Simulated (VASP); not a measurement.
# La4Re3PbN12 (a cell with a defect) in VASP: single point with PBEsol

Aim: the single point of La4Re3PbN12 (a cell with a defect) with PBEsol.

All numbers are computed with VASP 6.6.1; they aren't measurements. Logs are shortened: lines on timing, memory, paths and dates and some standing lists are left out, and cuts for length are marked.

## Step 1: The cell of the first run

The cell holds a defect, 20 atoms: a = 6.793 Å, b = 6.793 Å, c = 6.793 Å, α = 109.47°, β = 109.47°, γ = 109.47°.

## Step 2: Single point, PBEsol

File INCAR:

```
SYSTEM = La4Re3PbN12
PREC = Accurate
ENCUT = 520
EDIFF = 1E-6
ISMEAR = 0
SIGMA = 0.05
LREAL = Auto
LASPH = .True.
NELM = 80
ALGO = Normal
ISIF = 2
LWAVE = .False.
LCHARG = .True.
GGA = PS
LELF = .True.
LVHAR = .True.
NBANDS = 86
```

File KPOINTS:

```
Automatic mesh
0
Gamma
  4 4 4
  0.5 0.5 0.5
```

File POSCAR:

```
La4Re3PbN12
1.0
   -3.9221155980      3.9221155980      3.9221155980
    3.9221155980     -3.9221155980      3.9221155980
    3.9221155980      3.9221155980     -3.9221155980
La N Pb Re
4 12 1 3
Direct
    0.0000000000      0.0000000000      0.0000000000
    0.5000000000      0.5000000000      0.0000000000
    0.5000000000      0.0000000000      0.5000000000
    0.0000000000      0.5000000000      0.5000000000
    0.5000000000      0.2364742416      0.2364742416
    0.0000000000      0.7500000000      0.2500000000
    0.0000000000      0.2500000000      0.7500000000
    0.5000000000      0.7635257584      0.7635257584
    0.7635257584      0.5000000000      0.7635257584
    0.2500000000      0.0000000000      0.7500000000
    0.2364742416      0.5000000000      0.2364742416
    0.7500000000      0.0000000000      0.2500000000
    0.2364742416      0.2364742416      0.5000000000
    0.7635257584      0.7635257584      0.5000000000
    0.7500000000      0.2500000000      0.0000000000
    0.2500000000      0.7500000000      0.0000000000
    0.5000000000      0.5000000000      0.5000000000
    0.0000000000      0.0000000000      0.5000000000
    0.0000000000      0.5000000000      0.0000000000
    0.5000000000      0.0000000000      0.0000000000
```

Potentials or basis: VASP PAW PBE potentials, release 64 (La, N, Pb_d, Re).

On the command line:

```
> cat potpaw_PBE.64/La/POTCAR potpaw_PBE.64/N/POTCAR potpaw_PBE.64/Pb_d/POTCAR potpaw_PBE.64/Re/POTCAR > POTCAR
> mpirun -np 1 vasp_std > vasp.out
```

OUTCAR:

```text
SYSTEM = La4Re3PbN12
   PREC = Accurate
   ENCUT = 520
   EDIFF = 1E-6
   ISMEAR = 0
   LREAL = Auto
   LASPH = .True.
   NELM = 80
   ISIF = 2
   GGA = PS

 ion  position               nearest neighbor table
   1  0.000  0.000  0.000-  17 3.40  18 3.40  19 3.40  20 3.40  18 3.40  19 3.40  20 3.40  17 3.40

   2  0.500  0.500  0.000-  17 3.40  18 3.40  19 3.40  20 3.40  17 3.40  20 3.40  19 3.40  18 3.40

   3  0.500  0.000  0.500-  17 3.40  18 3.40  19 3.40  20 3.40  20 3.40  17 3.40  18 3.40  19 3.40

   4  0.000  0.500  0.500-  17 3.40  18 3.40  19 3.40  20 3.40  19 3.40  18 3.40  17 3.40  20 3.40

   5  0.500  0.236  0.236-  20 1.85  17 2.07
   6  0.000  0.750  0.250-  18 1.96  19 1.96
   7  0.000  0.250  0.750-  18 1.96  19 1.96
   8  0.500  0.764  0.764-  20 1.85  17 2.07
   9  0.764  0.500  0.764-  19 1.85  17 2.07
  10  0.250  0.000  0.750-  18 1.96  20 1.96
  11  0.236  0.500  0.236-  19 1.85  17 2.07
  12  0.750  0.000  0.250-  18 1.96  20 1.96
  13  0.236  0.236  0.500-  18 1.85  17 2.07
  14  0.764  0.764  0.500-  18 1.85  17 2.07
  15  0.750  0.250  0.000-  19 1.96  20 1.96
  16  0.250  0.750  0.000-  19 1.96  20 1.96
  17  0.500  0.500  0.500-   5 2.07   8 2.07   9 2.07  11 2.07  13 2.07  14 2.07   3 3.40   4 3.40
                             1 3.40   2 3.40   2 3.40   3 3.40   4 3.40   1 3.40
  18  0.000  0.000  0.500-  13 1.85  14 1.85  10 1.96  12 1.96   6 1.96   7 1.96   3 3.40   4 3.40
                             1 3.40   2 3.40   1 3.40   4 3.40   3 3.40   2 3.40
  19  0.000  0.500  0.000-   9 1.85  11 1.85   6 1.96   7 1.96  15 1.96  16 1.96   3 3.40   4 3.40
                             1 3.40   2 3.40   4 3.40   1 3.40   2 3.40   3 3.40
  20  0.500  0.000  0.000-   5 1.85   8 1.85  10 1.96  12 1.96  15 1.96  16 1.96   3 3.40   4 3.40
                             1 3.40   2 3.40   3 3.40   2 3.40   1 3.40   4 3.40

  LATTYP: Found a body centered cubic cell.
 ALAT       =     7.8442311960

  Lattice vectors:

 A1 = (  -3.9221155980,   3.9221155980,   3.9221155980)
 A2 = (   3.9221155980,  -3.9221155980,   3.9221155980)
 A3 = (   3.9221155980,   3.9221155980,  -3.9221155980)

Analysis of symmetry for initial positions (statically):
=====================================================================
 Subroutine PRICEL returns:
 Original cell was already a primitive cell.

 Routine SETGRP: Setting up the symmetry group for a
 body centered cubic supercell.

 Subroutine GETGRP returns: Found 48 space group operations
 (whereof 12 operations were pure point group operations)
 out of a pool of 48 trial point group operations.

The static configuration has the point symmetry D_3d.
 The point group associated with its full space group is O_h .

Analysis of symmetry for dynamics (positions and initial velocities):
=====================================================================
 Subroutine PRICEL returns:
 Original cell was already a primitive cell.

 Routine SETGRP: Setting up the symmetry group for a
 body centered cubic supercell.

 Subroutine GETGRP returns: Found 48 space group operations
 (whereof 12 operations were pure point group operations)
 out of a pool of 48 trial point group operations.

The dynamic configuration has the point symmetry D_3d.
 The point group associated with its full space group is O_h .

 Subroutine INISYM returns: Found 48 space group operations
 (whereof 12 operations are pure point group operations),
 and found     1 'primitive' translations

----------------------------------------------------------------------------------------

                                     Primitive cell

  volume of cell :     241.3355

  direct lattice vectors                    reciprocal lattice vectors
    -3.922115598  3.922115598  3.922115598     0.000000000  0.127482219  0.127482219
     3.922115598 -3.922115598  3.922115598     0.127482219  0.000000000  0.127482219
     3.922115598  3.922115598 -3.922115598     0.127482219  0.127482219  0.000000000

  length of vectors
     6.793303489  6.793303489  6.793303489     0.180287083  0.180287083  0.180287083

  position of ions in fractional coordinates (direct lattice)
     0.000000000  0.000000000  0.000000000
     0.500000000  0.500000000  0.000000000
     0.500000000  0.000000000  0.500000000
     0.000000000  0.500000000  0.500000000
     0.500000000  0.236474242  0.236474242
     0.000000000  0.750000000  0.250000000
[... 12 lines left out ...]
     0.000000000  0.500000000  0.000000000
     0.500000000  0.000000000  0.000000000

  ion indices of the primitive-cell ions
   primitive index   ion index
                 1           1
                 2           2
                 3           3
                 4           4
                 5           5
                 6           6
[... 12 lines left out ...]
                19          19
                20          20

----------------------------------------------------------------------------------------

 KPOINTS: Automatic mesh

Automatic generation of k-mesh.
 Grid dimensions read from file:
 generate k-points for:    4    4    4

 Generating k-lattice:

  Cartesian coordinates                     Fractional coordinates (reciprocal lattice)
     0.000000000  0.031870555  0.031870555     0.250000000  0.000000000  0.000000000
     0.031870555  0.000000000  0.031870555     0.000000000  0.250000000  0.000000000
     0.031870555  0.031870555  0.000000000     0.000000000  0.000000000  0.250000000

  Length of vectors
     0.045071771  0.045071771  0.045071771

  Shift w.r.t. Gamma in fractional coordinates (k-lattice)
     0.500000000  0.500000000  0.500000000

 Subroutine IBZKPT returns following result:
 ===========================================

 Found      6 irreducible k-points:

 Following reciprocal coordinates:
            Coordinates               Weight
  0.125000  0.125000  0.125000      8.000000
  0.375000  0.125000  0.125000     12.000000
 -0.125000  0.125000  0.125000      6.000000
 -0.375000  0.375000  0.125000     24.000000
 -0.375000 -0.375000  0.125000      8.000000
 -0.375000  0.375000  0.375000      6.000000
   k-points           NKPTS =      6   k-points in BZ     NKDIM =      6   number of bands    NBANDS=     86
   number of dos      NEDOS =    301   number of ions     NIONS =     20
   total plane-waves  NPLWV = 157464
   dimension x,y,z NGX =    54 NGY =   54 NGZ =   54
   dimension x,y,z NGXF=   108 NGYF=  108 NGZF=  108
   ions per type =               4  12   1   3
   NGX,Y,Z   is equivalent  to a cutoff of  13.21, 13.21, 13.21 a.u.
   NGXF,Y,Z  is equivalent  to a cutoff of  26.43, 26.43, 26.43 a.u.
 SYSTEM =  La4Re3PbN12
   PREC   = accura    normal or accurate (medium, high low for compatibility)
   ISTART =      0    job   : 0-new  1-cont  2-samecut
   ICHARG =      2    charge: 1-file 2-atom 10-const
   ISPIN  =      1    spin polarized calculation?
   LNONCOLLINEAR =      F non collinear calculations
   LSORBIT =      F    spin-orbit coupling
   LASPH  =      T    aspherical Exc in radial PAW
   ENCUT  =  520.0 eV  38.22 Ry    6.18 a.u.  12.63 12.63 12.63*2*pi/ulx,y,z
   NELM   =     80;   NELMIN=  2; NELMDL= -5     # of ELM steps
   EDIFF  = 0.1E-05   stopping-criterion for ELM
   LREAL  =      T    real-space projection
   EDIFFG = 0.1E-04   stopping-criterion for IOM
   NSW    =      0    number of steps for IOM
   IBRION =     -1    ionic relax: 0-MD 1-quasi-New 2-CG
   NFREE  =      0    steps in history (QN), initial steepest desc. (CG)
   ISIF   =      2    stress and relaxation
   ISYM   =      2    0-nonsym 1-usesym 2-fastsym
   POTIM  = 0.5000    time-step for ionic-motion
   TEBEG  =    0.0;   TEEND  =   0.0 temperature during run
   PSTRESS=    0.0 pullay stress
   NELECT =     139.0000    total number of electrons
   NUPDOWN=      -1.0000    fix difference up-down
   EMIN   =  10.00;   EMAX   =-10.00  energy-range for DOS
   EFERMI =   0.00;   METHOD = LEGACY
   ISMEAR =     0;   SIGMA  =   0.05  broadening in eV -4-tet -1-fermi 0-gaus
   EFERMI_NEDOS =   21; number of points for ismear=-14 and -15
   IALGO  =     38    algorithm
   IMIX   =      4    mixing-type and parameters
     AMIX     =   0.40;   BMIX     =  1.00
     AMIX_MAG =   1.60;   BMIX_MAG =  1.00
  volume/ion in A,a.u.               =      12.07        81.43
  Fermi-wavevector in a.u.,A,eV,Ry     =   1.362091  2.573978 25.242769  1.855291
  Thomas-Fermi vector in A             =   2.488610
   LORBIT       =      0    0 simple, 1 ext, 2 COOP (PROOUT), +10 PAW based schemes
   GGA     = PS    functional components
   LHFCALC =     F    Hartree Fock is set to
   AEXX    =    0.0000 exact exchange contribution
   IVDW    =     0    specifies the selected vdW correction
   LEPSILON=     F    determine dielectric tensor
   LRPA    =     F    only Hartree local field effects (RPA)
 non-spin polarized calculation
 Gauss-broadening in eV      SIGMA  =   0.05
  energy-cutoff  :      520.00
  volume of cell :      241.34
 maximum number of plane-waves:      6539
 NGX is ok and might be reduce to    54
   NGX = 25   NGY = 25   NGZ = 25

 number of electron     138.9999990 magnetization

 Free energy of the ion-electron system (eV)
  ---------------------------------------------------
  ext. energy  EPLUGINS =         0.00000000
  ---------------------------------------------------
  free energy    TOTEN  =      -176.84254416 eV

  energy without entropy =     -176.83541540  energy(sigma->0) =     -176.83897978

 E-fermi :   9.6927     XC(G=0): -12.3901

 val. band max:        9.6445666651   @ k =   0.1250   0.1250   0.1250
 cond. band min:       9.7449373898   @ k =  -0.3750   0.3750   0.1250
 fundamental gap:      0.1003707247
 Fermi energy:         9.6926978356

 k-point     1 :       0.1250    0.1250    0.1250
  band No.  band energies     occupation
      1     -22.3543      2.00000
      2     -22.2763      2.00000
      3     -22.2761      2.00000
      4     -22.2761      2.00000
      5      -8.2886      2.00000
      6      -8.2886      2.00000
[... 73 lines left out ...]
     80      12.0520      0.00000
     81      12.4988      0.00000

 k-point     2 :       0.3750    0.1250    0.1250
  band No.  band energies     occupation
      1     -22.3141      2.00000
      2     -22.3138      2.00000
      3     -22.2767      2.00000
      4     -22.2765      2.00000
      5      -8.3138      2.00000
      6      -8.2345      2.00000
[... 73 lines left out ...]
     80      12.4697      0.00000
     81      12.5147      0.00000

 k-point     3 :      -0.1250    0.1250    0.1250
  band No.  band energies     occupation
      1     -22.3717      2.00000
      2     -22.2758      2.00000
      3     -22.2758      2.00000
      4     -22.2613      2.00000
      5      -8.3343      2.00000
      6      -8.2720      2.00000
[... 73 lines left out ...]
     80      11.7668      0.00000
     81      12.0869      0.00000

 k-point     4 :      -0.3750    0.3750    0.1250
  band No.  band energies     occupation
      1     -22.3414      2.00000
      2     -22.3016      2.00000
      3     -22.2862      2.00000
      4     -22.2513      2.00000
      5      -8.4150      2.00000
      6      -8.3062      2.00000
[... 73 lines left out ...]
     80      12.3381      0.00000
     81      12.3768      0.00000

 k-point     5 :      -0.3750   -0.3750    0.1250
  band No.  band energies     occupation
      1     -22.3124      2.00000
      2     -22.3124      2.00000
      3     -22.3122      2.00000
      4     -22.2412      2.00000
      5      -8.4425      2.00000
      6      -8.4425      2.00000
[... 73 lines left out ...]
     80      12.3891      0.00000
     81      12.3892      0.00000

 k-point     6 :      -0.3750    0.3750    0.3750
  band No.  band energies     occupation
      1     -22.3272      2.00000
      2     -22.3107      2.00000
      3     -22.3107      2.00000
      4     -22.2267      2.00000
      5      -8.6045      2.00000
      6      -8.5624      2.00000
[... 73 lines left out ...]
     80      12.2963      0.00000
     81      12.3305      0.00000
 [bands above 81 left out]

------------------------ aborting loop because EDIFF is reached ----------------------------------------

  FORCE on cell =-STRESS in cart. coord.  units (eV):
  Direction    XX          YY          ZZ          XY          YZ          ZX
  --------------------------------------------------------------------------------------
  -------------------------------------------------------------------------------------
  Total       28.3635090     28.3635090     28.3635090      0.0000000      0.0000000     -0.0000000
  in kB      188.2995929    188.2995929    188.2995929      0.0000000      0.0000000     -0.0000000
  external PRESSURE =     188.2995929 kB  Pullay stress =       0.0000000 kB

 VOLUME and BASIS-vectors are now :
 -----------------------------------------------------------------------------
  energy-cutoff  :      520.00
  volume of cell :      241.34
      direct lattice vectors                 reciprocal lattice vectors
    -3.922115598  3.922115598  3.922115598     0.000000000  0.127482219  0.127482219
     3.922115598 -3.922115598  3.922115598     0.127482219  0.000000000  0.127482219
     3.922115598  3.922115598 -3.922115598     0.127482219  0.127482219  0.000000000

 POSITION                                       TOTAL-FORCE (eV/Angst)
 -----------------------------------------------------------------------------------
      0.00000      0.00000      0.00000         0.000000      0.000000      0.000000
      0.00000      0.00000      3.92212         0.000000      0.000000      0.000000
      0.00000      3.92212      0.00000         0.000000      0.000000      0.000000
      3.92212      0.00000      0.00000         0.000000      0.000000      0.000000
     -0.10610      1.96106      1.96106         0.490423      0.000000      0.000000
      3.92212     -1.96106      1.96106         0.000000      0.000000      0.000000
[... 12 lines left out ...]
      1.96106     -1.96106      1.96106         0.000000      0.000000      0.000000
     -1.96106      1.96106      1.96106         0.000000      0.000000      0.000000
 -----------------------------------------------------------------------------------
    total drift:                                0.000000     -0.000000      0.000000

  FREE ENERGIE OF THE ION-ELECTRON SYSTEM (eV)
  ---------------------------------------------------
  free  energy   TOTEN  =      -176.8425441643 eV

  energy  without entropy=     -176.8354153986  energy(sigma->0) =     -176.83897978
```

It took 34 min on 1 thread of Intel Xeon 8259CL, shared host; peak memory 0.48 GiB.

What came out:

| Item | Value |
| --- | --- |
| Free energy | -176.8425 eV |
| Pressure | 18.8 GPa |
| Largest force | 0.490 eV/Å |
| Band gap on the k mesh | zero (an odd number of electrons rules out a gap without spin polarisation) |

Forces on the atoms (eV/Å):
```
La   0.000  0.000  0.000
La   0.000  0.000  0.000
La   0.000  0.000  0.000
La   0.000  0.000  0.000
N    0.490  0.000  0.000
N    0.000  0.000  0.000
N    0.000  0.000  0.000
N   -0.490  0.000  0.000
N    0.000 -0.490  0.000
N    0.000  0.000  0.000
N    0.000  0.490  0.000
N    0.000  0.000  0.000
N    0.000  0.000  0.490
N    0.000  0.000 -0.490
N    0.000  0.000  0.000
N    0.000  0.000  0.000
Pb   0.000  0.000  0.000
Re   0.000  0.000  0.000
Re   0.000  0.000  0.000
Re   0.000  0.000  0.000
```

Caveat: the PAW data sets were made with another functional, which shifts forces and pressure a little; spin-orbit coupling is left out, which moves the levels of the heavy elements.

The gap in the log of VASP goes by the Fermi energy; the results here count the filled bands.